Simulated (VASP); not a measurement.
# CaAs2Pd2 with rev-vdW-DF2: from relaxation to properties, part 5 of 6

What structure and properties does rev-vdW-DF2 give CaAs2Pd2, and how near are they to the measured ones? The start is a computed cell from the Materials Project.

VASP 6.6.1; rev-vdW-DF2; plane waves and PAW (Ca_sv, As, Pd).

So far. Step 6 (Vibrations at Γ (rev-vdW-DF2)): The three acoustic modes lie within 0.1 cm⁻¹ of zero, and all others are real. By the characters of their eigenvectors the optical modes sort into (cm⁻¹) Raman active: Eg 35, Bg 75, Eg 193, A1g 240; infrared active: Eu 132, A2u 145, A2u 155, Eu 182. B labels carry no number here, since it depends on the setting of the axes. With a centre of inversion no mode is active in both. Step 7 (Volume scan with rev-vdW-DF2): The pressure here is 7.19 GPa.

**8. Volume scan with rev-vdW-DF2 (run 2)**

File INCAR:

```
SYSTEM = CaAs2Pd2
PREC = Accurate
ENCUT = 400
EDIFF = 1E-06
NELM = 100
ISMEAR = 1
SIGMA = 0.2
LREAL = .FALSE.
ALGO = Normal
GGA = MK
AGGAC = 0
LUSE_VDW = .TRUE.
PARAM1 = 0.1234
PARAM2 = 0.711357
ZAB_VDW = -1.8867
LASPH = .TRUE.
NBANDS = 26
LORBIT = 11
LWAVE = .FALSE.
LCHARG = .FALSE.
KPAR = 4
ISIF = 2
```

File POSCAR:

```
CaAs2Pd2
1.0
   -2.1294397833      2.1294397833      5.0451876753
    2.1294397833     -2.1294397833      5.0451876753
    2.1294397833      2.1294397833     -5.0451876753
Ca As Pd
1 2 2
Direct
    0.0000000000      0.0000000000      0.0000000000
    0.3790456275      0.3790456275      0.0000000000
    0.6209543725      0.6209543725      0.0000000000
    0.7500000000      0.2500000000      0.5000000000
    0.2500000000      0.7500000000      0.5000000000
```

File KPOINTS:

```
Automatic mesh
0
Gamma
7 7 7
0 0 0
```

PAW data sets: Ca_sv, As and Pd (PBE family, release 64).

Launch:

```
> mpirun -np 4 vasp_std
```

The program printed:

```text
[... set-up lines as in an earlier step ...]
 entering main loop
       N       E                     dE             d eps       ncg     rms          rms(c)
DAV:   1     0.240293065826E+03    0.24029E+03   -0.16521E+04  2080   0.119E+03
DAV:   2    -0.414584399345E+01   -0.24444E+03   -0.23862E+03  2256   0.299E+02
DAV:   3    -0.157209186127E+02   -0.11575E+02   -0.11366E+02  2982   0.598E+01
DAV:   4    -0.160731861380E+02   -0.35227E+00   -0.35125E+00  3234   0.920E+00
DAV:   5    -0.160778035664E+02   -0.46174E-02   -0.46150E-02  2936   0.984E-01    0.123E+01
DAV:   6    -0.156790513179E+02    0.39875E+00   -0.40245E+00  2652   0.144E+01    0.684E+00
DAV:   7    -0.155516247986E+02    0.12743E+00   -0.85599E-01  2632   0.725E+00    0.401E+00
DAV:   8    -0.155229637110E+02    0.28661E-01   -0.73664E-02  2608   0.189E+00    0.389E-01
DAV:   9    -0.155200940859E+02    0.28696E-02   -0.15245E-02  2670   0.857E-01    0.157E-01
DAV:  10    -0.155202203449E+02   -0.12626E-03   -0.15620E-03  2774   0.240E-01    0.797E-02
DAV:  11    -0.155202633810E+02   -0.43036E-04   -0.21711E-04  2690   0.875E-02    0.187E-02
DAV:  12    -0.155202593101E+02    0.40710E-05   -0.44292E-05  2654   0.486E-02    0.692E-03
DAV:  13    -0.155202591569E+02    0.15316E-06   -0.49604E-06  2502   0.166E-02
   1 F= -.15520259E+02 E0= -.15522818E+02  d E =0.767677E-02
```

The job ended after 97 s (4 MPI ranks of AMD EPYC 7R43, shared host; peak memory 2.4 GiB; 6.4 min of CPU time).

OUTCAR, selected parts (step 8):

```text
   ENCUT  =  400.0 eV  29.40 Ry    5.42 a.u.   9.58  9.58  9.58*2*pi/ulx,y,z

   NELECT =      40.0000    total number of electrons

 E-fermi :   7.2514

 k-point     1 :       0.0000    0.0000    0.0000
  band No.  band energies     occupation
    ...
     15       4.5870      2.00000
     16       4.9559      2.00000
     17       5.8503      2.00000
     18       5.8503      2.00000
     19       5.9049      2.00000
     20       7.7599     -0.00191
     21       7.7599     -0.00191
     22       7.9876     -0.00000
     23       8.9883     -0.00000
     24      10.6387     -0.00000
    ...

Total vdW correction in eV:      6.8098371

  Total        2.6419522      2.6419522      2.4732679      0.0000000      0.0000000      0.0000000
  in kB       46.2559387     46.2559387     43.3025731      0.0000000      0.0000000      0.0000000
  external PRESSURE =      45.2714835 kB  Pullay stress =       0.0000000 kB

 POSITION                                       TOTAL-FORCE (eV/Angst)
 -----------------------------------------------------------------------------------
      0.00000      0.00000      0.00000         0.000000      0.000000     -0.000000
      0.00000      0.00000      3.82471        -0.000000     -0.000000      0.231591
      0.00000      0.00000      6.26566         0.000000      0.000000     -0.231591
      0.00000      2.12944      2.52259         0.000000      0.000000     -0.000000
      2.12944      0.00000      2.52259         0.000000      0.000000     -0.000000
 -----------------------------------------------------------------------------------
    total drift:                                0.000000     -0.000000     -0.000000

  FREE ENERGIE OF THE ION-ELECTRON SYSTEM (eV)
  ---------------------------------------------------
  free  energy   TOTEN  =       -15.5202591569 eV

  energy  without entropy=      -15.5279359312  energy(sigma->0) =      -15.52281808

Total vdW correction in eV:      6.8097937

[... 3 parts as in an earlier step ...]

[... 13 further parts left out ...]
```

This step gave:

```yaml
free_energy_toten: -15.52 eV
energy_at_zero_smearing: -15.52 eV
fermi_energy: 7.251 eV
pressure: 4.527 GPa
```

Force by atom:

```
atom  x (eV/Å)  y (eV/Å)  z (eV/Å)   size
 Ca1     0.000     0.000     0.000  0.000
 As2     0.000     0.000     0.232  0.232
 As3     0.000     0.000    -0.232  0.232
 Pd4     0.000     0.000     0.000  0.000
 Pd5     0.000     0.000     0.000  0.000
```

The pressure falls from 7.19 to 4.53 GPa.

The run ends at a pressure of 4.53 GPa, with forces up to 0.23 eV/Å.

**9. Volume scan with rev-vdW-DF2 (run 3)**

INCAR is that of step 8.

POSCAR, as its differences from that of step 8:

```diff
@@ -2,5 +2,5 @@
 1.0
-   -2.1294397833      2.1294397833      5.0451876753
-    2.1294397833     -2.1294397833      5.0451876753
-    2.1294397833      2.1294397833     -5.0451876753
+   -2.1441260390      2.1441260390      5.0799831726
+    2.1441260390     -2.1441260390      5.0799831726
+    2.1441260390      2.1441260390     -5.0799831726
 Ca As Pd
```

KPOINTS is that of step 8.

Launch:

```
> mpirun -np 4 vasp_std
```

The program printed:

```text
[... set-up lines as in an earlier step ...]
 entering main loop
       N       E                     dE             d eps       ncg     rms          rms(c)
DAV:   1     0.249264714231E+03    0.24926E+03   -0.16718E+04  2080   0.119E+03
DAV:   2    -0.352226213239E+01   -0.25279E+03   -0.24658E+03  2242   0.302E+02
DAV:   3    -0.156561788638E+02   -0.12134E+02   -0.11905E+02  3006   0.606E+01
DAV:   4    -0.160757999333E+02   -0.41962E+00   -0.41857E+00  3280   0.972E+00
[...]
DAV:  11    -0.155618014748E+02   -0.46441E-04   -0.21527E-04  2720   0.858E-02    0.191E-02
DAV:  12    -0.155617978087E+02    0.36661E-05   -0.42590E-05  2672   0.474E-02    0.678E-03
DAV:  13    -0.155617976967E+02    0.11201E-06   -0.50015E-06  2528   0.167E-02
   1 F= -.15561798E+02 E0= -.15564560E+02  d E =0.828721E-02
```

Wall time 1.7 min (4 MPI ranks); peak memory 2.4 GiB; 6.6 min of CPU time.

From OUTCAR (step 9):

```text
  Total        1.2888145      1.2888145      1.1817118      0.0000000      0.0000000      0.0000000
  in kB       22.1043692     22.1043692     20.2674576      0.0000000      0.0000000      0.0000000
  external PRESSURE =      21.4920653 kB  Pullay stress =       0.0000000 kB

 POSITION                                       TOTAL-FORCE (eV/Angst)
 -----------------------------------------------------------------------------------
      0.00000      0.00000      0.00000        -0.000000     -0.000000      0.000000
      0.00000      0.00000      3.85109         0.000000      0.000000      0.110284
      0.00000      0.00000      6.30888         0.000000      0.000000     -0.110284
     -0.00000      2.14413      2.53999        -0.000000     -0.000000      0.000000
      2.14413     -0.00000      2.53999        -0.000000     -0.000000      0.000000
 -----------------------------------------------------------------------------------
    total drift:                                0.000000     -0.000000     -0.000000

  FREE ENERGIE OF THE ION-ELECTRON SYSTEM (eV)
  ---------------------------------------------------
  free  energy   TOTEN  =       -15.5617976967 eV

  energy  without entropy=      -15.5700849077  energy(sigma->0) =      -15.56456010

[... 1 part as in an earlier step ...]

[... 2 further parts left out ...]
[key lines of the parts left out:]
E-fermi :   7.0149
```

The pressure falls from 4.53 to 2.15 GPa.

The run ends at a pressure of 2.15 GPa, with forces up to 0.11 eV/Å.

**10. Volume scan with rev-vdW-DF2 (run 4)**

INCAR is that of step 9.

POSCAR, as its differences from that of step 9:

```diff
@@ -2,5 +2,5 @@
 1.0
-   -2.1441260390      2.1441260390      5.0799831726
-    2.1441260390     -2.1441260390      5.0799831726
-    2.1441260390      2.1441260390     -5.0799831726
+   -2.1586138166      2.1586138166      5.1143084245
+    2.1586138166     -2.1586138166      5.1143084245
+    2.1586138166      2.1586138166     -5.1143084245
 Ca As Pd
```

KPOINTS is that of step 9.

Launch:

```
> mpirun -np 4 vasp_std
```

The program printed:

```text
[... set-up lines as in an earlier step ...]
 entering main loop
       N       E                     dE             d eps       ncg     rms          rms(c)
DAV:   1     0.243035205275E+03    0.24304E+03   -0.16576E+04  2080   0.118E+03
DAV:   2    -0.346493203016E+01   -0.24650E+03   -0.24069E+03  2228   0.298E+02
DAV:   3    -0.156096524123E+02   -0.12145E+02   -0.11903E+02  2930   0.604E+01
DAV:   4    -0.160530608907E+02   -0.44341E+00   -0.44251E+00  3374   0.100E+01
[...]
DAV:  11    -0.155764186927E+02   -0.50500E-04   -0.21579E-04  2690   0.855E-02    0.197E-02
DAV:  12    -0.155764153197E+02    0.33730E-05   -0.44438E-05  2692   0.480E-02    0.692E-03
DAV:  13    -0.155764151827E+02    0.13697E-06   -0.54489E-06  2492   0.174E-02
   1 F= -.15576415E+02 E0= -.15579360E+02  d E =0.883336E-02
```

Wall time 1.7 min (4 MPI ranks); peak memory 2.4 GiB.

OUTCAR, selected parts (step 10):

```text
  Total        0.0330107      0.0330107     -0.0356664      0.0000000      0.0000000      0.0000000
  in kB        0.5548402      0.5548402     -0.5994778      0.0000000      0.0000000      0.0000000
  external PRESSURE =       0.1700675 kB  Pullay stress =       0.0000000 kB

 POSITION                                       TOTAL-FORCE (eV/Angst)
 -----------------------------------------------------------------------------------
      0.00000      0.00000      0.00000         0.000000      0.000000     -0.000000
      0.00000      0.00000      3.87711        -0.000000     -0.000000      0.005299
      0.00000      0.00000      6.35150         0.000000      0.000000     -0.005299
      0.00000      2.15861      2.55715         0.000000      0.000000      0.000000
      2.15861      0.00000      2.55715         0.000000      0.000000      0.000000
 -----------------------------------------------------------------------------------
    total drift:                               -0.000000     -0.000000     -0.000000

  FREE ENERGIE OF THE ION-ELECTRON SYSTEM (eV)
  ---------------------------------------------------
  free  energy   TOTEN  =       -15.5764151827 eV

  energy  without entropy=      -15.5852485438  energy(sigma->0) =      -15.57935964

[... 2 parts as in an earlier step ...]

[... 1 further part left out ...]
[key lines of the parts left out:]
E-fermi :   6.7910
```

The pressure falls from 2.15 to 0.02 GPa.

The run ends at a pressure of 0.02 GPa, with forces up to 0.0053 eV/Å.

**11. Volume scan with rev-vdW-DF2 (run 5)**

INCAR is that of step 10.

POSCAR, as its differences from that of step 10:

```diff
@@ -2,5 +2,5 @@
 1.0
-   -2.1586138166      2.1586138166      5.1143084245
-    2.1586138166     -2.1586138166      5.1143084245
-    2.1586138166      2.1586138166     -5.1143084245
+   -2.1729096890      2.1729096890      5.1481790038
+    2.1729096890     -2.1729096890      5.1481790038
+    2.1729096890      2.1729096890     -5.1481790038
 Ca As Pd
```

KPOINTS is that of step 10.

Launch:

```
> mpirun -np 4 vasp_std
```

The program printed:

```text
[... set-up lines as in an earlier step ...]
 entering main loop
       N       E                     dE             d eps       ncg     rms          rms(c)
DAV:   1     0.240536581972E+03    0.24054E+03   -0.16467E+04  2080   0.118E+03
DAV:   2    -0.419342263914E+01   -0.24473E+03   -0.23823E+03  2292   0.295E+02
DAV:   3    -0.156362381179E+02   -0.11443E+02   -0.11234E+02  2992   0.588E+01
DAV:   4    -0.160105952311E+02   -0.37436E+00   -0.37364E+00  3302   0.928E+00
[...]
DAV:  11    -0.155669861544E+02   -0.53555E-04   -0.20961E-04  2730   0.831E-02    0.199E-02
DAV:  12    -0.155669836628E+02    0.24916E-05   -0.39671E-05  2702   0.449E-02    0.671E-03
DAV:  13    -0.155669835746E+02    0.88185E-07   -0.52143E-06  2496   0.170E-02
   1 F= -.15566984E+02 E0= -.15569994E+02  d E =0.903148E-02
```

Wall time 1.9 min (4 MPI ranks); peak memory 2.4 GiB.

Parts of OUTCAR (step 11):

```text
  Total       -1.1303574     -1.1303574     -1.1771484      0.0000000      0.0000000      0.0000000
  in kB      -18.6264197    -18.6264197    -19.3974575      0.0000000      0.0000000      0.0000000
  external PRESSURE =     -18.8834323 kB  Pullay stress =       0.0000000 kB

 POSITION                                       TOTAL-FORCE (eV/Angst)
 -----------------------------------------------------------------------------------
      0.00000      0.00000      0.00000        -0.000000     -0.000000     -0.000000
      0.00000      0.00000      3.90279        -0.000000     -0.000000     -0.089235
      0.00000      0.00000      6.39357         0.000000      0.000000      0.089235
      0.00000      2.17291      2.57409        -0.000000     -0.000000     -0.000000
      2.17291      0.00000      2.57409        -0.000000     -0.000000     -0.000000
 -----------------------------------------------------------------------------------
    total drift:                                0.000000     -0.000000     -0.000000

  FREE ENERGIE OF THE ION-ELECTRON SYSTEM (eV)
  ---------------------------------------------------
  free  energy   TOTEN  =       -15.5669835746 eV

  energy  without entropy=      -15.5760150549  energy(sigma->0) =      -15.56999407

[... 1 part as in an earlier step ...]

[... 2 further parts left out ...]
[key lines of the parts left out:]
E-fermi :   6.5778
```

The pressure falls from 0.02 to -1.89 GPa.

The run ends at a pressure of -1.89 GPa, with forces up to 0.089 eV/Å.

**12. Volume scan with rev-vdW-DF2 (run 6)**

INCAR is that of step 11.

POSCAR, as its differences from that of step 11:

```diff
@@ -2,5 +2,5 @@
 1.0
-   -2.1729096890      2.1729096890      5.1481790038
-    2.1729096890     -2.1729096890      5.1481790038
-    2.1729096890      2.1729096890     -5.1481790038
+   -2.1870198875      2.1870198875      5.1816096743
+    2.1870198875     -2.1870198875      5.1816096743
+    2.1870198875      2.1870198875     -5.1816096743
 Ca As Pd
```

KPOINTS is that of step 11.

Launch:

```
> mpirun -np 4 vasp_std
```

The program printed:

```text
[... set-up lines as in an earlier step ...]
 entering main loop
       N       E                     dE             d eps       ncg     rms          rms(c)
DAV:   1     0.239253720259E+03    0.23925E+03   -0.16498E+04  2080   0.118E+03
DAV:   2    -0.437304236602E+01   -0.24363E+03   -0.23768E+03  2270   0.293E+02
DAV:   3    -0.155925486679E+02   -0.11220E+02   -0.11020E+02  3038   0.582E+01
DAV:   4    -0.159490715408E+02   -0.35652E+00   -0.35550E+00  3276   0.900E+00
[...]
DAV:  11    -0.155360829448E+02   -0.57082E-04   -0.20604E-04  2732   0.815E-02    0.202E-02
DAV:  12    -0.155360809452E+02    0.19996E-05   -0.40409E-05  2686   0.448E-02    0.670E-03
DAV:  13    -0.155360808145E+02    0.13064E-06   -0.56934E-06  2540   0.177E-02
   1 F= -.15536081E+02 E0= -.15539010E+02  d E =0.878627E-02
```

The job ended after 1.9 min (4 MPI ranks; peak memory 2.4 GiB).

OUTCAR, selected parts (step 12):

```text
  Total       -2.2079963     -2.2079963     -2.2423149      0.0000000      0.0000000      0.0000000
  in kB      -35.6844301    -35.6844301    -36.2390690      0.0000000      0.0000000      0.0000000
  external PRESSURE =     -35.8693098 kB  Pullay stress =       0.0000000 kB

 POSITION                                       TOTAL-FORCE (eV/Angst)
 -----------------------------------------------------------------------------------
      0.00000      0.00000      0.00000        -0.000000     -0.000000     -0.000000
      0.00000      0.00000      3.92813        -0.000000     -0.000000     -0.173152
      0.00000      0.00000      6.43509         0.000000      0.000000      0.173152
      0.00000      2.18702      2.59080        -0.000000     -0.000000     -0.000000
      2.18702      0.00000      2.59080        -0.000000     -0.000000     -0.000000
 -----------------------------------------------------------------------------------
    total drift:                                0.000000     -0.000000     -0.000000

  FREE ENERGIE OF THE ION-ELECTRON SYSTEM (eV)
  ---------------------------------------------------
  free  energy   TOTEN  =       -15.5360808145 eV

  energy  without entropy=      -15.5448670882  energy(sigma->0) =      -15.53900957

[... 1 part as in an earlier step ...]

[... 2 further parts left out ...]
[key lines of the parts left out:]
E-fermi :   6.3730
```

The pressure falls from -1.89 to -3.59 GPa.

The run ends at a pressure of -3.59 GPa, with forces up to 0.17 eV/Å.

[end of part 5 of 6]

[Lines on the potential files, build, host, timing and source positions are cut from VASP's logs without a mark.]

[Logs are printed without paths, hosts, clocks, repeated set-up lines and the standing remarks that a program may print on its own settings, such as how far it seeks lower states.]

[Hosts, paths, dates, database ids (printed as entryN), source tags and the programs' standing remarks are cut or masked in the printed files.]

[A measured line is paired with the nearest computed mode of its activity, which favours agreement.]

[In band tables of VASP the shares of atoms and orbitals are scaled to a sum of 1 inside the atoms' spheres.]
